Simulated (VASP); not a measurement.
# CuAu: phonons from a supercell, part 4 of 4

Aim: the phonon dispersion and thermal properties of CuAu. The start is a cell from a database of measured crystal structures.

VASP 6.6.1; LDA; plane waves and PAW (Au, Cu).

So far. Step 3 (Relax the host again, on a new basis): The start already met the threshold, so nothing moved. Step 4 (Tight relaxation): The run ended after 29 ionic steps, 0.000 eV below its first step, once forces and stress met EDIFFG = -0.002.

The database entry behind the starting cell is an old determination (1936), so it need not match the best structure at ambient conditions.

## (5) Force constants in the supercell (continued)

OUTCAR, selected parts (step 5):

```text
   k-points           NKPTS =     12   k-points in BZ     NKDIM =     12   number of bands    NBANDS=    344

   ENCUT  =  360.0 eV  26.46 Ry    5.14 a.u.  13.04 13.04 16.23*2*pi/ulx,y,z

   NELECT =     594.0000    total number of electrons

 E-fermi :   9.2657

 k-point     1 :       0.0000    0.0000    0.0000
  band No.  band energies     occupation
    ...
    295       9.1954      1.55571
    296       9.1956      1.55438
    297       9.1958      1.55330
    298       9.1965      1.54859
    299       9.1965      1.54859
    300      10.2650     -0.00000
    301      10.2658     -0.00000
    302      10.2658     -0.00000
    303      10.2671     -0.00000
    304      10.2673     -0.00000
    ...

 POSITION                                       TOTAL-FORCE (eV/Angst)
 -----------------------------------------------------------------------------------
      0.00000      0.00000      0.00000        -0.014960     -0.014960     -0.014736
      0.00000      0.00000      3.49629         0.014275      0.014275     -0.012455
      0.00000      0.00000      6.99259        -0.000002     -0.000002     -0.001913
      0.00000      2.80939      0.00000        -0.014960      0.014960     -0.014736
      0.00000      2.80939      3.49629         0.014275     -0.014275     -0.012455
      0.00000      2.80939      6.99259        -0.000002      0.000002     -0.001913
      0.00000      5.61879      0.00000        -0.000314     -0.000000     -0.000251
      0.00000      5.61879      3.49629         0.000351     -0.000000      0.001482
      0.00000      5.61879      6.99259         0.000010     -0.000000     -0.001757
      2.80939      0.00000      0.00000         0.014960     -0.014960     -0.014736
      2.80939      0.00000      3.49629        -0.014275      0.014275     -0.012455
      2.80939      0.00000      6.99259         0.000002     -0.000002     -0.001913
      2.80939      2.80939      0.00000         0.014960      0.014960     -0.014736
      2.80939      2.80939      3.49629        -0.014275     -0.014275     -0.012455
      2.80939      2.80939      6.99259         0.000002      0.000002     -0.001913
      2.80939      5.61879      0.00000         0.000314     -0.000000     -0.000251
      2.80939      5.61879      3.49629        -0.000351     -0.000000      0.001482
      2.80939      5.61879      6.99259        -0.000010     -0.000000     -0.001757
      5.61879      0.00000      0.00000         0.000000     -0.000314     -0.000251
      5.61879      0.00000      3.49629         0.000000      0.000351      0.001482
      5.61879      0.00000      6.99259         0.000000      0.000010     -0.001757
      5.61879      2.80939      0.00000         0.000000      0.000314     -0.000251
      5.61879      2.80939      3.49629         0.000000     -0.000351      0.001482
      5.61879      2.80939      6.99259         0.000000     -0.000010     -0.001757
[...]
-----------------------------------------------------------------------------------
    total drift:                                0.000008     -0.000001     -0.001410

  FREE ENERGIE OF THE ION-ELECTRON SYSTEM (eV)
  ---------------------------------------------------
  free  energy   TOTEN  =      -250.3100717829 eV

  energy  without entropy=     -250.2490416879  energy(sigma->0) =     -250.28972842

 Eigenvectors and eigenvalues of the dynamical matrix
 ----------------------------------------------------

   1 f  =    6.353054 THz    39.917417 2PiTHz  211.915079 cm-1    26.274109 meV
             X         Y         Z           dx          dy          dz
      0.000000  0.000000  0.000000     0.000000    0.000000   -0.094620
      0.000000  0.000000  3.496293    -0.000000   -0.000000   -0.094620
      0.000000  0.000000  6.992587    -0.000000   -0.000000   -0.094620
      0.000000  2.809394  0.000000     0.000000   -0.000000   -0.094620
      0.000000  2.809394  3.496293    -0.000000    0.000000   -0.094620
      0.000000  2.809394  6.992587    -0.000000   -0.000000   -0.094620
      0.000000  5.618789  0.000000     0.000000   -0.000000   -0.094620
      0.000000  5.618789  3.496293    -0.000000   -0.000000   -0.094620
      0.000000  5.618789  6.992587    -0.000000    0.000000   -0.094620
      2.809394  0.000000  0.000000     0.000000    0.000000   -0.094620
      2.809394  0.000000  3.496293    -0.000000   -0.000000   -0.094620
      2.809394  0.000000  6.992587     0.000000   -0.000000   -0.094620
      2.809394  2.809394  0.000000     0.000000   -0.000000   -0.094620
      2.809394  2.809394  3.496293    -0.000000    0.000000   -0.094620
      2.809394  2.809394  6.992587     0.000000   -0.000000   -0.094620
      2.809394  5.618789  0.000000     0.000000   -0.000000   -0.094620
      2.809394  5.618789  3.496293    -0.000000   -0.000000   -0.094620
      2.809394  5.618789  6.992587     0.000000    0.000000   -0.094620
      5.618789  0.000000  0.000000    -0.000000    0.000000   -0.094620
      5.618789  0.000000  3.496293     0.000000   -0.000000   -0.094620
      5.618789  0.000000  6.992587     0.000000   -0.000000   -0.094620
      5.618789  2.809394  0.000000    -0.000000   -0.000000   -0.094620
      5.618789  2.809394  3.496293     0.000000    0.000000   -0.094620
      5.618789  2.809394  6.992587     0.000000   -0.000000   -0.094620
[...]
7.023486  7.023486  5.244440    -0.000000    0.000000    0.167583
      7.023486  7.023486  8.740733    -0.000000   -0.000000    0.167583

   2 f  =    6.294296 THz    39.548229 2PiTHz  209.955117 cm-1    26.031105 meV
             X         Y         Z           dx          dy          dz
      0.000000  0.000000  0.000000     0.094889    0.121371    0.026014
      0.000000  0.000000  3.496293    -0.003639   -0.025140   -0.041904
      0.000000  0.000000  6.992587    -0.091251   -0.096231    0.015890
      0.000000  2.809394  0.000000     0.094889   -0.031346    0.003849
      0.000000  2.809394  3.496293    -0.003639    0.012423    0.015517
      0.000000  2.809394  6.992587    -0.091251    0.018923   -0.019366
      0.000000  5.618789  0.000000     0.094889   -0.090025    0.028244
      0.000000  5.618789  3.496293    -0.003639    0.012718   -0.059154
      0.000000  5.618789  6.992587    -0.091251    0.077308    0.030910
      2.809394  0.000000  0.000000     0.007427    0.121371   -0.018072
      2.809394  0.000000  3.496293     0.016717   -0.025140    0.032804
      2.809394  0.000000  6.992587    -0.024144   -0.096231   -0.014732
      2.809394  2.809394  0.000000     0.007427   -0.031346   -0.040237
      2.809394  2.809394  3.496293     0.016717    0.012423    0.090225
      2.809394  2.809394  6.992587    -0.024144    0.018923   -0.049988
      2.809394  5.618789  0.000000     0.007427   -0.090025   -0.015842
      2.809394  5.618789  3.496293     0.016717    0.012718    0.015554
      2.809394  5.618789  6.992587    -0.024144    0.077308    0.000288
      5.618789  0.000000  0.000000    -0.102316    0.121371    0.011992
      5.618789  0.000000  3.496293    -0.013079   -0.025140   -0.031071
      5.618789  0.000000  6.992587     0.115395   -0.096231    0.019079
      5.618789  2.809394  0.000000    -0.102316   -0.031346   -0.010172
      5.618789  2.809394  3.496293    -0.013079    0.012423    0.026350
      5.618789  2.809394  6.992587     0.115395    0.018923   -0.016178
[...]
7.023486  7.023486  5.244440    -0.002205    0.009305    0.197279
      7.023486  7.023486  8.740733    -0.004962   -0.003688   -0.442370

   3 f  =    6.294296 THz    39.548229 2PiTHz  209.955117 cm-1    26.031105 meV
             X         Y         Z           dx          dy          dz
    [... 9114 further lines ...]
      7.023486  7.023486  1.748147     0.000000   -0.000000    0.094620
      7.023486  7.023486  5.244440     0.000000   -0.000000    0.094620
      7.023486  7.023486  8.740733     0.000000   -0.000000    0.094620

 ELASTIC MODULI CONTR FROM IONIC RELAXATION (kBar)
 Direction    XX          YY          ZZ          XY          YZ          ZX
 --------------------------------------------------------------------------------
 XX           0.0000      0.0000      0.0000      0.0000      0.0000      0.0000
 YY           0.0000      0.0000      0.0000      0.0000      0.0000      0.0000
 ZZ           0.0000      0.0000      0.0000      0.0000      0.0000      0.0000
 XY           0.0000      0.0000      0.0000      0.0000      0.0000      0.0000
 YZ           0.0000      0.0000      0.0000      0.0000      0.0000      0.0000
 ZX           0.0000      0.0000      0.0000      0.0000      0.0000      0.0000
 --------------------------------------------------------------------------------

[... 1 part as in an earlier step ...]

[... 13 further parts left out ...]
```

The last energy, forces, stress and levels in OUTCAR belong to the last displaced cell, not to the cell of POSCAR.

This step gave:

```
electrons          : 594
lowest frequency   : -32.91 cm⁻¹
highest frequency  : 220.3 cm⁻¹
dynamically stable : no
```

No long-range dipole term. Phonon branches along the path, in cm⁻¹:

```tsv
point	branch 1	branch 2	branch 3	branch 4	branch 5	branch 6
Γ	0	0	0	160	160	212
0.53 of the way	50	65	112	151	166	198
X	73	91	141	155	166	184
0.53 of the way	85	88	106	179	183	185
M	85	88	88	176	198	198
0.53 of the way	63	72	119	156	173	192
Γ	0	0	0	160	160	212
0.47 of the way	47	47	74	153	153	206
Z	75	75	114	141	141	197
0.47 of the way	65	76	90	140	174	206
R	-33	76	95	138	194	220
0.47 of the way	42	111	114	145	179	208
A	83	142	142	154	154	185
0.53 of the way	55	90	108	146	174	204
Z	75	75	114	141	141	197
jump to X	73	91	141	155	166	184
0.53 of the way	49	75	117	139	184	209
R	-33	76	95	138	194	220
jump to M	85	88	88	176	198	198
0.47 of the way	84	106	106	180	186	186
A	83	142	142	154	154	185
```

The phonon branches as a text plot (rows in cm⁻¹):

```
    215 |*                   **       *****               **
    205 | **               **  **   **     *     *****   *
    194 |   **     ***** **      ***   ***  **  *     * *  ***
    183 |     *****    **             *   **  **       * **   ***
    173 |    *  ** **** ***          *           ****   *   ** *
    162 |**** **           ****     *       **  *    * *        *
    152 |  ** *          ***   **  *        *******    *
    141 |    ***                 *********** ****  *********
    131 |       *                           *   **              *
    120 |   *    *      **                               *     *
    110 |                 *      ***      **     ***  *   *   *
     99 |         **   *               ****       * *      * *
     88 |  *  **********        *   ***            * * *    ****
     78 |    * ***     **  *      ********   ***    ********    *
     67 |   ***          **    * *   *      *   *   *
     57 | * *             *     *                ***     *
     46 |  *               **  *           *
     36 | **               *          *
     25 | *                 * *           *               *
     15 |*                  * *
      4 |*                   *
     -7 |
    -17 |                              *
    -28 |                               **                 *
         Γ     X     M       Γ    Z     R     A       Z|X  R|M  A
```

The phonon density of states has structure finer than the step of the table below, so its rows give means over 10 cm⁻¹, whole bins alone (the curve runs from -57.9 to 246 cm⁻¹). Peaks (cm⁻¹: height): 75.6: 0.0448, 110.2: 0.0446, 175.6: 0.0540, 203.7: 0.0505.

The phonon density of states by frequency; means over each step:

```tsv
frequency (cm⁻¹)	phonon density of states (states/cm⁻¹/cell)
-50	0
-40	1.3e-5
-30	4.8e-4
-20	8.5e-4
-10	5.5e-4
0	1.7e-4
10	0.00103
20	0.00321
30	0.00693
40	0.0155
50	0.0243
60	0.0278
70	0.0368
80	0.0398
90	0.0302
100	0.0343
110	0.0412
120	0.0237
130	0.0104
140	0.0248
150	0.0395
160	0.0395
170	0.0485
180	0.0424
190	0.0366
200	0.0432
210	0.0245
220	0.00354
230	1.5e-5
240	0
```

## (6) What came out

* highest frequency: 220 cm⁻¹
* lowest frequency: -32.9 cm⁻¹

What this shows: The spectrum reaches 220 cm⁻¹, and its lowest point lies at -33 cm⁻¹. Imaginary modes (printed as negative) make the structure unstable in the harmonic picture at these settings. Where their wave vectors fit the supercell they are computed directly; elsewhere they may come from the interpolation. Frequencies between the wave vectors that fit the supercell are interpolated.

Wall times in the study that this comes from, which may hold more runs than are used here (VASP, LDA, CuAu), all on 4 MPI ranks of Intel Xeon 6975P-C (Granite Rapids), shared host:

| run | atoms | k-mesh | cutoff | runs | wall time |
| --- | --- | --- | --- | --- | --- |
| cell relaxation | 2 | 12×12×9 | 390 eV | 2 | 4.8 to 26 s each |
| cell relaxation | 2 | 12×12×9 | 360 eV | 1 | 68 s |
| finite displacements | 54 | 4×4×3 | 360 eV | 1 | 1.6 h |

[Lines on the potential files, build, host, timing and source positions are cut from VASP's logs without a mark.]

[Logs are printed without paths, hosts, clocks, repeated set-up lines and the standing remarks that a program may print on its own settings, such as how far it seeks lower states.]

[Hosts, paths, dates, database ids (printed as entryN), source tags and the programs' standing remarks are cut or masked in the printed files.]

[Runs that stopped without an error message from VASP are left out.]
